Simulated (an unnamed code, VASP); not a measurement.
# HfO2: VASP beside the unnamed code, part 2 of 3

Wanted: the spread between two codes on one cell, functional and k mesh. The cell is taken from a series of runs on this material, whose earlier steps may have relaxed, scaled, displaced or heated it; both programs get it as it stands.

VASP 6.6.1 and the unnamed code.

So far: The starting structure; the unnamed code: zone-centre phonons, PBEsol.

## 3. VASP: zone-centre phonons, PBEsol

Level of this step: PBEsol; plane waves and PAW (Hf_pv, O) (VASP).

The same cell, functional and mesh now go to VASP, with its own data sets.

Lines of VASP's logs that name or quote its potential files are left out.

INCAR reads:

```
SYSTEM = HfO2
PREC = Accurate
ENCUT = 600
EDIFF = 1E-08
NELM = 120
ISMEAR = 0
SIGMA = 0.01
LREAL = .FALSE.
ALGO = Normal
GGA = PS
NBANDS = 17
LASPH = .TRUE.
LORBIT = 11
LWAVE = .FALSE.
LCHARG = .FALSE.
ISIF = 2
IBRION = 8
LEPSILON = .TRUE.
GGA_COMPAT = .FALSE.
EFERMI = MIDGAP
KPAR = 2
```

POSCAR reads:

```
HfO2
1.0
    0.0000000000      2.5218796294      2.5218796294
    2.5218796294      0.0000000000      2.5218796294
    2.5218796294      2.5218796294      0.0000000000
Hf O
1 2
Direct
    0.0000000000      0.0000000000      0.0000000000
    0.2500000000      0.2500000000      0.2500000000
    0.7500000000      0.7500000000      0.7500000000
```

KPOINTS reads:

```
Automatic mesh
0
Gamma
8 8 8
0 0 0
```

PAW data sets: Hf_pv and O (PBE family, release 64).

Started as:

```console
$ mpirun -np 2 vasp_std
```

Output:

```text
[banner, memory and clock lines left out]
running    2 mpi-ranks, on    1 nodes
 distrk:  each k-point on    1 cores,    2 groups
 distr:  one band on    1 cores,    1 groups

 POSCAR found type information on POSCAR HfO
 POSCAR found :  2 types and       3 ions
|                                                                             |
|               ----> ADVICE to this user running VASP <----                  |
|                                                                             |
|     You enforced a specific xc type in the INCAR file but a different       |
|     [... a line on the potential file left out ...]
|     I HOPE YOU KNOW WHAT YOU ARE DOING!                                     |
|                                                                             |

 LDA part: xc-table for (Slater+PW92), standard interpolation
 POSCAR, INCAR and KPOINTS ok, starting setup
 FFT: planning ... GRIDC
 FFT: planning ... GRID_SOFT
 FFT: planning ... GRID
 WAVECAR not read
 entering main loop
       N       E                     dE             d eps       ncg     rms          rms(c)
DAV:   1     0.101282143161E+03    0.10128E+03   -0.13995E+04   986   0.144E+03
DAV:   2    -0.327438663898E+02   -0.13403E+03   -0.12909E+03  1297   0.317E+02
DAV:   3    -0.368418650899E+02   -0.40980E+01   -0.40860E+01  1110   0.499E+01
DAV:   4    -0.368668166442E+02   -0.24952E-01   -0.24946E-01  1290   0.427E+00
DAV:   5    -0.368669715845E+02   -0.15494E-03   -0.15494E-03  1145   0.311E-01    0.508E+01
DAV:   6    -0.318071155439E+02    0.50599E+01   -0.20530E+01  1023   0.323E+01    0.433E+01
DAV:   7    -0.316853056845E+02    0.12181E+00   -0.69999E-01  1105   0.709E+00    0.289E+01
DAV:   8    -0.316535960349E+02    0.31710E-01   -0.23063E-01  1017   0.460E+00    0.768E+00
DAV:   9    -0.316373405179E+02    0.16256E-01   -0.50477E-02  1050   0.196E+00    0.243E+00
DAV:  10    -0.316371898501E+02    0.15067E-03   -0.31600E-03  1191   0.439E-01    0.106E-01
DAV:  11    -0.316371820530E+02    0.77971E-05   -0.15801E-04  1079   0.107E-01    0.149E-01
DAV:  12    -0.316371861200E+02   -0.40670E-05   -0.24818E-05  1110   0.365E-02    0.338E-02
DAV:  13    -0.316371865986E+02   -0.47853E-06   -0.76095E-07  1237   0.752E-03    0.841E-03
DAV:  14    -0.316371866719E+02   -0.73380E-07   -0.46085E-08  1125   0.175E-03    0.627E-04
DAV:  15    -0.316371866678E+02    0.40927E-08   -0.58322E-09   763   0.585E-04
   1 F= -.31637187E+02 E0= -.31637187E+02  d E =0.000000E+00
 Linear response reoptimize wavefunctions to high precision
DAV:   1    -0.316371866663E+02    0.15082E-08   -0.42801E-10   696   0.170E-04
DAV:   2    -0.316371866664E+02   -0.24329E-10   -0.22298E-11   516   0.405E-05
 Linear response G [H, r] |phi>, progress :
  Direction:   1
       N       E                     dE             d eps       ncg     rms
RMM:   1    -0.922090045671E+02   -0.92209E+02    0.72501E+02  1444   0.191E+02
RMM:   2    -0.900083720098E+02    0.22006E+01   -0.21003E+01  1590   0.307E+01
RMM:   3    -0.900508956237E+02   -0.42524E-01   -0.10289E+00  1963   0.416E+00
RMM:   4    -0.900580398880E+02   -0.71443E-02   -0.69907E-02  2021   0.910E-01
RMM:   5    -0.900587790951E+02   -0.73921E-03   -0.40529E-03  2045   0.200E-01
RMM:   6    -0.900588172387E+02   -0.38144E-04   -0.34971E-04  2027   0.487E-02
RMM:   7    -0.900588187477E+02   -0.15090E-05   -0.26645E-05  2038   0.129E-02
RMM:   8    -0.900588187562E+02   -0.85636E-08    0.23274E-04  1843   0.350E-03
RMM:   9    -0.900588187185E+02    0.37730E-07   -0.33206E-05  1742   0.138E-03
RMM:  10    -0.900588188833E+02   -0.16484E-06    0.30215E-05  1649   0.783E-04
RMM:  11    -0.900588187568E+02    0.12652E-06   -0.13596E-04  1426   0.619E-04
RMM:  12    -0.900588191421E+02   -0.38531E-06    0.23457E-05  1244   0.575E-04
RMM:  13    -0.900588195093E+02   -0.36712E-06    0.61221E-05  1167   0.553E-04
RMM:  14    -0.900588191522E+02    0.35707E-06   -0.37759E-05  1128   0.547E-04
RMM:  15    -0.900588192595E+02   -0.10731E-06    0.53430E-05  1107   0.539E-04
 Linear response G [H, r] |phi>, progress :
  Direction:   2
       N       E                     dE             d eps       ncg     rms
RMM:   1    -0.884370680906E+02   -0.88437E+02    0.77546E+02  1459   0.190E+02
RMM:   2    -0.863707544264E+02    0.20663E+01   -0.20853E+01  1604   0.308E+01
RMM:   3    -0.863978985270E+02   -0.27144E-01   -0.85596E-01  1976   0.407E+00
RMM:   4    -0.864047304518E+02   -0.68319E-02   -0.48983E-02  2011   0.869E-01
RMM:   5    -0.864053304490E+02   -0.60000E-03   -0.42171E-03  2024   0.204E-01
RMM:   6    -0.864053716666E+02   -0.41218E-04   -0.41334E-04  2020   0.522E-02
RMM:   7    -0.864053725301E+02   -0.86353E-06   -0.21926E-05  2024   0.129E-02
RMM:   8    -0.864053726223E+02   -0.92122E-07    0.40489E-04  1837   0.379E-03
[...]
RMM:   6    -0.408574395826E+00   -0.12985E-06   -0.16967E-07  1525   0.795E-04
RMM:   7    -0.408574403415E+00   -0.75891E-08   -0.26863E-08  1222   0.246E-04
 change of polarisation eV/A/(eV/A) component  1 :     0.817     0.011    -0.014
 dielectric tensor                  component  1 :     5.610     0.060    -0.077
 Linear response to external field (no local field effect), progress :
  Direction:   2
       N       E                     dE             d eps       ncg     rms          rms(c)
[...]
change of polarisation eV/A/(eV/A) component  1 :     0.766     0.011    -0.002
 dielectric tensor                  component  1 :     5.322     0.059    -0.011
 Linear response to external field, progress :
  Direction:   2
       N       E                     dE             d eps       ncg     rms          rms(c)
RMM:   1    -0.389722441546E+00   -0.38972E+00   -0.16299E+00  4130   0.388E+00
RMM:   2    -0.397082073909E+00   -0.73596E-02   -0.12176E-02  3239   0.677E-01    0.154E+00
RMM:   3    -0.390284979809E+00    0.67971E-02   -0.62706E-03  3116   0.588E-01    0.814E-01
RMM:   4    -0.401543348386E+00   -0.11258E-01   -0.76659E-03  3303   0.655E-01    0.155E-01
RMM:   5    -0.404163473008E+00   -0.26201E-02   -0.21624E-04  3266   0.112E-01    0.636E-02
RMM:   6    -0.405518757273E+00   -0.13553E-02   -0.17140E-05  3505   0.339E-02    0.247E-02
RMM:   7    -0.405692125550E+00   -0.17337E-03   -0.16869E-06  3538   0.886E-03    0.613E-03
RMM:   8    -0.405719142308E+00   -0.27017E-04   -0.12657E-07  3511   0.244E-03    0.620E-04
RMM:   9    -0.405727339575E+00   -0.81973E-05   -0.15029E-08  3520   0.767E-04    0.194E-04
RMM:  10    -0.405727807856E+00   -0.46828E-06   -0.49783E-09  3297   0.198E-04    0.861E-05
RMM:  11    -0.405728268051E+00   -0.46019E-06   -0.26250E-08  2549   0.805E-05    0.313E-05
RMM:  12    -0.405728277873E+00   -0.98220E-08   -0.47363E-10  1504   0.445E-05    0.149E-05
 change of polarisation eV/A/(eV/A) component  2 :     0.009     0.766    -0.004
 dielectric tensor                  component  2 :     0.050     5.322    -0.024
 Linear response to external field, progress :
  Direction:   3
       N       E                     dE             d eps       ncg     rms          rms(c)
RMM:   1    -0.389671911743E+00   -0.38967E+00   -0.16294E+00  4120   0.388E+00
RMM:   2    -0.397080276329E+00   -0.74084E-02   -0.12267E-02  3245   0.678E-01    0.154E+00
RMM:   3    -0.390284666996E+00    0.67956E-02   -0.62737E-03  3118   0.588E-01    0.814E-01
RMM:   4    -0.401545805534E+00   -0.11261E-01   -0.76649E-03  3301   0.655E-01    0.155E-01
RMM:   5    -0.404157265912E+00   -0.26115E-02   -0.21562E-04  3259   0.111E-01    0.638E-02
RMM:   6    -0.405518526636E+00   -0.13613E-02   -0.17245E-05  3500   0.340E-02    0.246E-02
RMM:   7    -0.405692027360E+00   -0.17350E-03   -0.16840E-06  3533   0.885E-03    0.612E-03
RMM:   8    -0.405719043421E+00   -0.27016E-04   -0.12594E-07  3511   0.244E-03    0.606E-04
RMM:   9    -0.405727285680E+00   -0.82423E-05   -0.80769E-09  3502   0.767E-04    0.193E-04
RMM:  10    -0.405727741113E+00   -0.45543E-06    0.53432E-08  3302   0.198E-04    0.856E-05
RMM:  11    -0.405728207664E+00   -0.46655E-06    0.20024E-08  2550   0.805E-05    0.320E-05
RMM:  12    -0.405728223777E+00   -0.16113E-07    0.15154E-08  1495   0.446E-05    0.155E-05
RMM:  13    -0.405728167603E+00    0.56174E-07    0.51582E-09  1180   0.433E-05    0.849E-07
 change of polarisation eV/A/(eV/A) component  3 :     0.001     0.007     0.766
 dielectric tensor                  component  3 :     0.005     0.039     5.322
 Linear response DOF=           2
 Linear response progress:
  Degree of freedom:   1/  2
       N       E                     dE             d eps       ncg     rms          rms(c)
RMM:   1    -0.233417803590E+00   -0.23342E+00    0.21906E+00  2470   0.968E+00
RMM:   2    -0.226173729418E+00    0.72441E-02   -0.28622E-02  3025   0.116E+00    0.806E-01
RMM:   3    -0.225304488138E+00    0.86924E-03   -0.10083E-03  3650   0.158E-01    0.424E-01
RMM:   4    -0.224619293497E+00    0.68519E-03   -0.11480E-04  3905   0.666E-02    0.194E-01
RMM:   5    -0.224221729402E+00    0.39756E-03   -0.22058E-05  3922   0.343E-02    0.187E-02
RMM:   6    -0.224234970422E+00   -0.13241E-04   -0.31017E-06  4052   0.991E-03    0.161E-02
RMM:   7    -0.224238508582E+00   -0.35382E-05   -0.41694E-07  4379   0.241E-03    0.115E-02
RMM:   8    -0.224234387583E+00    0.41210E-05   -0.38351E-06  3808   0.115E-03    0.711E-04
RMM:   9    -0.224233979042E+00    0.40854E-06   -0.26683E-06  4521   0.391E-04    0.389E-04
RMM:  10    -0.224234419008E+00   -0.43997E-06   -0.19009E-06  4100   0.152E-04    0.647E-05
RMM:  11    -0.224234461236E+00   -0.42229E-07   -0.81827E-07  4355   0.659E-05    0.767E-05
RMM:  12    -0.224234479903E+00   -0.18667E-07   -0.49952E-07  4378   0.354E-05    0.262E-05
RMM:  13    -0.224234491108E+00   -0.11205E-07   -0.25975E-07  3975   0.230E-05    0.263E-05
RMM:  14    -0.224234493897E+00   -0.27891E-08   -0.12630E-07  3295   0.177E-05    0.119E-05
RMM:  15    -0.224234496055E+00   -0.21580E-08   -0.62514E-08  2924   0.153E-05    0.105E-06
 first order change of Fermi-energy   0.11772E-03
 force on displaced ion       1 direction 1 :  -5.383   0.000   0.000
 Born effective charge ion    1 direction 1 :   5.523   0.000   0.000
 Linear response progress:
  Degree of freedom:   2/  2
       N       E                     dE             d eps       ncg     rms          rms(c)
RMM:   1    -0.373650342562E+00   -0.37365E+00    0.23874E-01  6954   0.377E+00
RMM:   2    -0.362868422864E+00    0.10782E-01   -0.10372E-02  4999   0.676E-01    0.696E-01
RMM:   3    -0.364212081007E+00   -0.13437E-02   -0.83595E-04  4764   0.180E-01    0.422E-01
RMM:   4    -0.366390135371E+00   -0.21781E-02   -0.70041E-04  4794   0.175E-01    0.458E-02
RMM:   5    -0.366146674566E+00    0.24346E-03   -0.34119E-05  5406   0.343E-02    0.285E-02
RMM:   6    -0.366110141146E+00    0.36533E-04   -0.15778E-06  5804   0.630E-03    0.262E-02
RMM:   7    -0.366106293121E+00    0.38480E-05   -0.90170E-08  5698   0.164E-03    0.127E-02
RMM:   8    -0.366104284691E+00    0.20084E-05   -0.65261E-08  5557   0.239E-03    0.681E-03
RMM:   9    -0.366106781350E+00   -0.24967E-05   -0.36137E-09  5682   0.363E-04    0.238E-03
RMM:  10    -0.366107219454E+00   -0.43810E-06   -0.70023E-11  6035   0.984E-05    0.172E-04
RMM:  11    -0.366107038555E+00    0.18090E-06    0.11082E-08  6079   0.566E-05    0.667E-04
RMM:  12    -0.366107000589E+00    0.37966E-07   -0.20841E-09  6284   0.257E-05    0.154E-04
RMM:  13    -0.366107012071E+00   -0.11482E-07   -0.12270E-08  6096   0.162E-05    0.144E-05
RMM:  14    -0.366107015104E+00   -0.30327E-08   -0.72864E-09  5312   0.124E-05    0.131E-05
 first order change of Fermi-energy   0.19967E-04
 force on displaced ion       2 direction 1 : -11.122   0.000   0.000
 Born effective charge ion    2 direction 1 :  -2.761   0.000   0.000
 Born effective charges drift removed
 Linear response finished
```

(Continued in part 3 of 3.)

[Lines on the potential files, build, host, timing and source positions are cut from VASP's logs without a mark.]

[Logs are printed without paths, hosts, clocks, repeated set-up lines and the standing remarks that a program may print on its own settings, such as how far it seeks lower states.]

[Hosts, paths, dates, database ids (printed as entryN), source tags and the programs' standing remarks are cut or masked in the printed files.]

[VASP runs that did not converge can be left out without a line of their own.]
